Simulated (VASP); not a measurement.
# LaBi (Fm-3m) in VASP: a series of runs

The runs below take LaBi through single point, relaxation of cell and atoms, with PBE, r2SCAN.

Program: VASP 6.6.1. These are calculated values, not measurements. Logs are shortened: lines on timing, memory, paths and dates and some standing lists are left out, and cuts for length are marked.

### Step 1. The structure

Symmetry: Fm-3m, No. 225, cubic system. The conventional cell has a = 6.663 Å, b = 6.663 Å, c = 6.663 Å, α = 90.00°, β = 90.00°, γ = 90.00°. Around La (site symmetry m-3m) lie 6 Bi at 3.33 Å. Around Bi (site symmetry m-3m) lie 6 La at 3.33 Å.

### Step 2. Single point, PBE

INCAR

```
SYSTEM = LaBi
ALGO = Normal ; EDIFF = 1E-7
ENCUT = 520 ; GGA = PE
ISIF = 2 ; ISMEAR = -1
LASPH = .TRUE. ; LCHARG = .TRUE.
LELF = .TRUE. ; LREAL = .FALSE.
LVHAR = .TRUE. ; LWAVE = .FALSE.
NBANDS = 20 ; NELM = 100
PREC = Accurate ; SIGMA = 0.02
```

KPOINTS

```
k-points
0
G
  6 6 6
  0 0 0
```

POSCAR

```
LaBi
1.0
    0.0000000000      3.3316901741      3.3316901741
    3.3316901741      0.0000000000      3.3316901741
    3.3316901741      3.3316901741      0.0000000000
La Bi
1 1
Direct
    0.0000000000      0.0000000000      0.0000000000
    0.5000000000      0.5000000000      0.5000000000
```

Potentials or basis: VASP PAW PBE potentials, release 64 (La, Bi_d).

Command:

```bash
$ cat potpaw_PBE.64/La/POTCAR potpaw_PBE.64/Bi_d/POTCAR > POTCAR
$ mpirun -np 1 vasp_std > vasp.out
```

OUTCAR:

```text
SYSTEM = LaBi
   EDIFF = 1E-7
   ENCUT = 520
   GGA = PE
   ISIF = 2
   ISMEAR = -1
   LASPH = .TRUE.
   LREAL = .FALSE.
   NELM = 100
   PREC = Accurate

 ion  position               nearest neighbor table
   1  0.000  0.000  0.000-   2 3.33   2 3.33   2 3.33   2 3.33   2 3.33   2 3.33
   2  0.500  0.500  0.500-   1 3.33   1 3.33   1 3.33   1 3.33   1 3.33   1 3.33

  LATTYP: Found a face centered cubic cell.
 ALAT       =     6.6633803482

  Lattice vectors:

 A1 = (   0.0000000000,   3.3316901741,   3.3316901741)
 A2 = (   3.3316901741,   0.0000000000,   3.3316901741)
 A3 = (   3.3316901741,   3.3316901741,   0.0000000000)

Analysis of symmetry for initial positions (statically):
=====================================================================
 Subroutine PRICEL returns:
 Original cell was already a primitive cell.

 Routine SETGRP: Setting up the symmetry group for a
 face centered cubic supercell.

 Subroutine GETGRP returns: Found 48 space group operations
 (whereof 48 operations were pure point group operations)
 out of a pool of 48 trial point group operations.

The static configuration has the point symmetry O_h .

Analysis of symmetry for dynamics (positions and initial velocities):
=====================================================================
 Subroutine PRICEL returns:
 Original cell was already a primitive cell.

 Routine SETGRP: Setting up the symmetry group for a
 face centered cubic supercell.

 Subroutine GETGRP returns: Found 48 space group operations
 (whereof 48 operations were pure point group operations)
 out of a pool of 48 trial point group operations.

The dynamic configuration has the point symmetry O_h .

 Subroutine INISYM returns: Found 48 space group operations
 (whereof 48 operations are pure point group operations),
 and found     1 'primitive' translations

----------------------------------------------------------------------------------------

                                     Primitive cell

  volume of cell :      73.9646

  direct lattice vectors                    reciprocal lattice vectors
     0.000000000  3.331690174  3.331690174    -0.150073979  0.150073979  0.150073979
     3.331690174  0.000000000  3.331690174     0.150073979 -0.150073979  0.150073979
     3.331690174  3.331690174  0.000000000     0.150073979  0.150073979 -0.150073979

  length of vectors
     4.711721430  4.711721430  4.711721430     0.259935756  0.259935756  0.259935756

  position of ions in fractional coordinates (direct lattice)
     0.000000000  0.000000000  0.000000000
     0.500000000  0.500000000  0.500000000

  ion indices of the primitive-cell ions
   primitive index   ion index
                 1           1
                 2           2

----------------------------------------------------------------------------------------

 KPOINTS: k-points

Automatic generation of k-mesh.
 Grid dimensions read from file:
 generate k-points for:    6    6    6

 Generating k-lattice:

  Cartesian coordinates                     Fractional coordinates (reciprocal lattice)
    -0.025012330  0.025012330  0.025012330     0.166666667  0.000000000  0.000000000
     0.025012330 -0.025012330  0.025012330     0.000000000  0.166666667  0.000000000
     0.025012330  0.025012330 -0.025012330     0.000000000  0.000000000  0.166666667

  Length of vectors
     0.043322626  0.043322626  0.043322626

  Shift w.r.t. Gamma in fractional coordinates (k-lattice)
     0.000000000  0.000000000  0.000000000

 Subroutine IBZKPT returns following result:
 ===========================================

 Found     16 irreducible k-points:

 Following reciprocal coordinates:
            Coordinates               Weight
  0.000000  0.000000  0.000000      1.000000
  0.166667  0.000000  0.000000      8.000000
  0.333333  0.000000  0.000000      8.000000
  0.500000  0.000000  0.000000      4.000000
  0.166667  0.166667  0.000000      6.000000
  0.333333  0.166667  0.000000     24.000000
[... 8 lines left out ...]
 -0.333333  0.333333  0.166667     24.000000
 -0.333333  0.500000  0.166667     12.000000
   k-points           NKPTS =     16   k-points in BZ     NKDIM =     16   number of bands    NBANDS=     20
   number of dos      NEDOS =    301   number of ions     NIONS =      2
   total plane-waves  NPLWV =  46656
   dimension x,y,z NGX =    36 NGY =   36 NGZ =   36
   dimension x,y,z NGXF=    72 NGYF=   72 NGZF=   72
   ions per type =               1   1
   NGX,Y,Z   is equivalent  to a cutoff of  12.70, 12.70, 12.70 a.u.
   NGXF,Y,Z  is equivalent  to a cutoff of  25.40, 25.40, 25.40 a.u.
 SYSTEM =  LaBi
   PREC   = accura    normal or accurate (medium, high low for compatibility)
   ISTART =      0    job   : 0-new  1-cont  2-samecut
   ICHARG =      2    charge: 1-file 2-atom 10-const
   ISPIN  =      1    spin polarized calculation?
   LNONCOLLINEAR =      F non collinear calculations
   LSORBIT =      F    spin-orbit coupling
   LASPH  =      T    aspherical Exc in radial PAW
   ENCUT  =  520.0 eV  38.22 Ry    6.18 a.u.   8.76  8.76  8.76*2*pi/ulx,y,z
   NELM   =    100;   NELMIN=  2; NELMDL= -5     # of ELM steps
   EDIFF  = 0.1E-06   stopping-criterion for ELM
   LREAL  =      F    real-space projection
   EDIFFG = 0.1E-05   stopping-criterion for IOM
   NSW    =      0    number of steps for IOM
   IBRION =     -1    ionic relax: 0-MD 1-quasi-New 2-CG
   NFREE  =      0    steps in history (QN), initial steepest desc. (CG)
   ISIF   =      2    stress and relaxation
   ISYM   =      2    0-nonsym 1-usesym 2-fastsym
   POTIM  = 0.5000    time-step for ionic-motion
   TEBEG  =    0.0;   TEEND  =   0.0 temperature during run
   PSTRESS=    0.0 pullay stress
   NELECT =      26.0000    total number of electrons
   NUPDOWN=      -1.0000    fix difference up-down
   EMIN   =  10.00;   EMAX   =-10.00  energy-range for DOS
   EFERMI =   0.00;   METHOD = LEGACY
   ISMEAR =    -1;   SIGMA  =   0.02  broadening in eV -4-tet -1-fermi 0-gaus
   EFERMI_NEDOS =   21; number of points for ismear=-14 and -15
   IALGO  =     38    algorithm
   IMIX   =      4    mixing-type and parameters
     AMIX     =   0.40;   BMIX     =  1.00
     AMIX_MAG =   1.60;   BMIX_MAG =  1.00
  volume/ion in A,a.u.               =      36.98       249.57
  Fermi-wavevector in a.u.,A,eV,Ry     =   1.155380  2.183351 18.162443  1.334902
  Thomas-Fermi vector in A             =   2.292009
   LORBIT       =      0    0 simple, 1 ext, 2 COOP (PROOUT), +10 PAW based schemes
   GGA     = PE    functional components
   LHFCALC =     F    Hartree Fock is set to
   AEXX    =    0.0000 exact exchange contribution
   IVDW    =     0    specifies the selected vdW correction
   LEPSILON=     F    determine dielectric tensor
   LRPA    =     F    only Hartree local field effects (RPA)
 non-spin polarized calculation
  energy-cutoff  :      520.00
  volume of cell :       73.96
 maximum number of plane-waves:      2012
   NGX = 17   NGY = 17   NGZ = 17

 number of electron      26.0000006 magnetization

 Free energy of the ion-electron system (eV)
  ---------------------------------------------------
  ext. energy  EPLUGINS =         0.00000000
  ---------------------------------------------------
  free energy    TOTEN  =       -10.90720233 eV

  energy without entropy =      -10.90714904  energy(sigma->0) =      -10.90717569

 E-fermi :   6.4879     XC(G=0):  -9.3792

 val. band max:        6.3608036092   @ k =   0.5000   0.5000   0.0000
 cond. band min:       6.6017887089   @ k =   0.3333   0.3333   0.0000
 fundamental gap:      0.2409850997
 Fermi energy:         6.4878932407

 k-point     1 :       0.0000    0.0000    0.0000
  band No.  band energies     occupation
      1     -26.3396      2.00000
      2     -15.0993      2.00000
      3     -15.0993      2.00000
      4     -15.0534      2.00000
      5     -15.0534      2.00000
      6     -15.0534      2.00000
[... 12 lines left out ...]
     19       8.5309      0.00000
     20       8.5336      0.00000

 k-point     2 :       0.1667    0.0000    0.0000
  band No.  band energies     occupation
      1     -26.3364      2.00000
      2     -15.1031      2.00000
      3     -15.1031      2.00000
      4     -15.0533      2.00000
      5     -15.0522      2.00000
      6     -15.0522      2.00000
[... 12 lines left out ...]
     19       8.4595      0.00000
     20       8.5369      0.00000

 k-point     3 :       0.3333    0.0000    0.0000
  band No.  band energies     occupation
      1     -26.3301      2.00000
      2     -15.1110      2.00000
      3     -15.1110      2.00000
      4     -15.0532      2.00000
      5     -15.0496      2.00000
      6     -15.0496      2.00000
[... 12 lines left out ...]
     19       8.4900      0.00000
     20       8.5412      0.00000

 k-point     4 :       0.5000    0.0000    0.0000
  band No.  band energies     occupation
      1     -26.3269      2.00000
      2     -15.1150      2.00000
      3     -15.1150      2.00000
      4     -15.0531      2.00000
      5     -15.0481      2.00000
      6     -15.0481      2.00000
[... 12 lines left out ...]
     19       8.5097      0.00000
     20       8.5438      0.00000

 k-point     5 :       0.1667    0.1667    0.0000
  band No.  band energies     occupation
      1     -26.3355      2.00000
      2     -15.1071      2.00000
      3     -15.0983      2.00000
      4     -15.0542      2.00000
      5     -15.0513      2.00000
      6     -15.0513      2.00000
[... 12 lines left out ...]
     19       8.4359      0.00000
     20       8.6052      0.00000
[... 169 lines left out ...]
      6     -15.0438      2.00000
[... 12 lines left out ...]
     19       8.4973      0.00000
     20       8.8684      0.00000

 k-point    14 :       0.5000    0.3333    0.1667
  band No.  band energies     occupation
      1     -26.3268      2.00000
      2     -15.1087      2.00000
      3     -15.0993      2.00000
      4     -15.0533      2.00000
      5     -15.0483      2.00000
      6     -15.0465      2.00000
[... 12 lines left out ...]
     19       8.4923      0.00000
     20       8.5499      0.00000

 k-point    15 :      -0.3333    0.3333    0.1667
  band No.  band energies     occupation
      1     -26.3250      2.00000
      2     -15.1092      2.00000
      3     -15.0972      2.00000
      4     -15.0510      2.00000
      5     -15.0499      2.00000
      6     -15.0452      2.00000
[... 12 lines left out ...]
     19       8.4990      0.00000
     20       8.5244      0.00000

 k-point    16 :      -0.3333    0.5000    0.1667
  band No.  band energies     occupation
      1     -26.3245      2.00000
      2     -15.1041      2.00000
      3     -15.0909      2.00000
      4     -15.0537      2.00000
      5     -15.0473      2.00000
      6     -15.0438      2.00000
[... 12 lines left out ...]
     19       8.4973      0.00000
     20       8.5616      0.00000

------------------------ aborting loop because EDIFF is reached ----------------------------------------

  FORCE on cell =-STRESS in cart. coord.  units (eV):
  Direction    XX          YY          ZZ          XY          YZ          ZX
  --------------------------------------------------------------------------------------
  -------------------------------------------------------------------------------------
  Total       -0.0452442     -0.0452442     -0.0452442     -0.0000000      0.0000000     -0.0000000
  in kB       -0.9800524     -0.9800524     -0.9800524     -0.0000000      0.0000000     -0.0000000
  external PRESSURE =      -0.9800524 kB  Pullay stress =       0.0000000 kB

 VOLUME and BASIS-vectors are now :
 -----------------------------------------------------------------------------
  energy-cutoff  :      520.00
  volume of cell :       73.96
      direct lattice vectors                 reciprocal lattice vectors
     0.000000000  3.331690174  3.331690174    -0.150073979  0.150073979  0.150073979
     3.331690174  0.000000000  3.331690174     0.150073979 -0.150073979  0.150073979
     3.331690174  3.331690174  0.000000000     0.150073979  0.150073979 -0.150073979

 POSITION                                       TOTAL-FORCE (eV/Angst)
 -----------------------------------------------------------------------------------
      0.00000      0.00000      0.00000        -0.000000     -0.000000     -0.000000
      3.33169      3.33169      3.33169         0.000000      0.000000      0.000000
 -----------------------------------------------------------------------------------
    total drift:                                0.000000      0.000000      0.000000

  FREE ENERGIE OF THE ION-ELECTRON SYSTEM (eV)
  ---------------------------------------------------
  free  energy   TOTEN  =       -10.9072023343 eV

  energy  without entropy=      -10.9071490407  energy(sigma->0) =      -10.90717569
```

Run time: 19 s. Hardware: 1 thread of Intel Xeon Platinum 8488C (Sapphire Rapids), shared host; peak memory 0.22 GiB.

Results:

- Free energy: -10.9072 eV
- Pressure: -0.1 GPa
- Band gap on the k mesh: none (metal or under the smearing width)

Caveat: spin-orbit coupling is left out, which moves the levels of the heavy elements.

### Step 3. Relaxation of cell and atoms, PBE

This run uses another cell than the first one, of 35.37 Å³/atom, 0.956 times its volume.

INCAR

```
PREC     = Accurate       # precision mode
ENCUT    = 600            # plane-wave cutoff, eV
EDIFF    = 1E-6           # SCF threshold, eV
ISMEAR   = -1             # smearing method
SIGMA    = 0.02           # smearing width, eV
LREAL    = False          # projectors in reciprocal space
LASPH    = True           # aspherical terms in the spheres
NELM     = 100            # most SCF steps
ALGO     = Fast           # electronic algorithm
ISIF     = 3              # what is computed and relaxed
LWAVE    = False          # write WAVECAR
LCHARG   = False          # write CHGCAR
GGA      = PE             # functional
IBRION   = 2              # ionic algorithm
NSW      = 80             # ionic steps
EDIFFG   = -0.005         # ionic threshold
```

KPOINTS

```
Automatic mesh
0
Gamma
  6 6 6
```

POSCAR

```
LaBi
1.0
    0.0000000000      3.2825000000      3.2825000000
    3.2825000000      0.0000000000      3.2825000000
    3.2825000000      3.2825000000      0.0000000000
La Bi
1 1
Direct
    0.0000000000      0.0000000000      0.0000000000
    0.5000000000      0.5000000000      0.5000000000
```

Potentials or basis: VASP PAW PBE potentials, release 64 (La, Bi_d).

Command:

```bash
$ cat potpaw_PBE.64/La/POTCAR potpaw_PBE.64/Bi_d/POTCAR > POTCAR
$ mpirun -np 1 vasp_std > vasp.out
```

It took 2.4 min on 1 thread of Intel Xeon Platinum 8488C (Sapphire Rapids), shared host; peak memory 0.28 GiB.

It converged, with:

```yaml
Free_energy: -10.9074 eV
Relaxed_volume: 36.92 Å³/atom
Relaxed_cell: a = 4.709 Å, b = 4.709 Å, c = 4.709 Å, α = 60.00°, β = 60.00°, γ = 60.00°
Space_group_after_relaxing_to_0.05_Å: Fm-3m (No. 225)
Energy_gained_by_relaxing: 10.5 meV/atom
Ionic_steps: 3
Pressure_after_relaxing: 0.0 GPa
Band_gap_on_the_k_mesh: none (metal or under the smearing width)
```

The path:
```
step  energy change (eV)  largest force (eV/Å)  pressure (GPa)  volume (Å³)
   1              0.0000                0.0000            2.27        70.74
   2             -0.0120                0.0000           -1.31        75.99
   3             -0.0210                0.0000            0.02        73.83
```

Final structure:
```
CELL_PARAMETERS angstrom
0.00000 3.32971 3.32971
3.32971 0.00000 3.32971
3.32971 3.32971 0.00000
ATOMIC_POSITIONS crystal
La 0.00000 0.00000 0.00000
Bi 0.50000 0.50000 0.50000
```

Levels at points of the mesh, in eV from the Fermi level:
```csv
k point,band 11,band 12,band 13,band 14,band 15,band 16
"(0.00, 0.00, 0.00)",0.27,0.27,0.27,1.27,1.27,1.27
"(0.50, 0.00, 0.00)",-3.14,-1.53,-1.53,1.66,1.84,1.84
"(0.50, 0.50, 0.00)",-1.58,-0.27,-0.27,-0.13,1.88,1.91
```

Caveat: spin-orbit coupling is left out, which moves the levels of the heavy elements. Zero-point motion and thermal expansion aren't in these numbers.

### Step 4. Single point, r2SCAN

POSCAR

```
LaBi
1.0
    0.0000000000      3.3316901741      3.3316901741
    3.3316901741      0.0000000000      3.3316901741
    3.3316901741      3.3316901741      0.0000000000
La Bi
1 1
Direct
    0.0000000000      0.0000000000      0.0000000000
    0.5000000000      0.5000000000      0.5000000000
```

INCAR.step1

```
  ALGO = Normal
  EDIFF = 1E-4
  ENCUT = 520
  GGA = PE
  ISMEAR = -1
  LASPH = T
  LCHARG = F
  LREAL = F
  LWAVE = T
  NBANDS = 20
  NELM = 100
  PREC = Accurate
  SIGMA = 0.02
```

INCAR.step2

```
  ALGO = Normal
  EDIFF = 1E-6
  ENCUT = 520
  ISIF = 2
  ISMEAR = -1
  ISTART = 1
  LASPH = T
  LCHARG = T
  LELF = T
  LMIXTAU = T
  LREAL = F
  LVHAR = T
  LWAVE = F
  METAGGA = R2SCAN
  NBANDS = 20
  NELM = 100
  PREC = Accurate
  SIGMA = 0.02
```

KPOINTS

```
k-points
0
Gamma
  6 6 6
```

Command:

```bash
$ cat potpaw_PBE.64/La/POTCAR potpaw_PBE.64/Bi_d/POTCAR > POTCAR
$ cp INCAR.step1 INCAR
$ mpirun -np 1 vasp_std > vasp.out
$ cp INCAR.step2 INCAR
$ mpirun -np 1 vasp_std > vasp.out
```

Wall time 74 s (1 thread of Intel Xeon Platinum 8488C (Sapphire Rapids), shared host); peak memory 0.23 GiB.

The run converged. Its results:

```
Free energy            : -90.8805 eV
Pressure               : -0.2 GPa
Band gap on the k mesh : none (metal or under the smearing width)
```

Levels at points of the mesh, in eV from the Fermi level:
| k point | band 11 | band 12 | band 13 | band 14 | band 15 | band 16 |
| --- | --- | --- | --- | --- | --- | --- |
| (0.00, 0.00, 0.00) | 0.09 | 0.09 | 0.09 | 1.34 | 1.34 | 1.34 |
| (0.50, 0.00, 0.00) | -3.40 | -1.82 | -1.82 | 1.86 | 2.05 | 2.05 |
| (0.50, 0.50, 0.00) | -1.87 | -0.52 | -0.52 | -0.08 | 2.09 | 2.11 |

Caveat: the PAW data sets were made with another functional, which shifts forces and pressure a little; spin-orbit coupling is left out, which moves the levels of the heavy elements.

### Step 5. Overview

```tsv
task	level	cell	cutoff (eV)	gap on the mesh (eV)	pressure (GPa)
single point	PBE	Fm-3m, 36.98 Å³/atom	520	none	-0.1
relaxation of cell and atoms	PBE	relaxed	600	none	0.0
single point	r2SCAN	Fm-3m, 36.98 Å³/atom	520	none	-0.2
```

Alike in all rows: potentials or basis VASP PAW PBE potentials, release 64 (La, Bi_d); no spin polarisation; k mesh 6 × 6 × 6; smearing fermi-dirac 0.02 eV.

Caveats: spin-orbit coupling is left out, which moves the levels of the heavy elements; the PAW data sets were made with another functional, which shifts forces and pressure a little (some runs).

Total energies depend on the potentials used, so only differences within one code and one set of settings carry meaning.
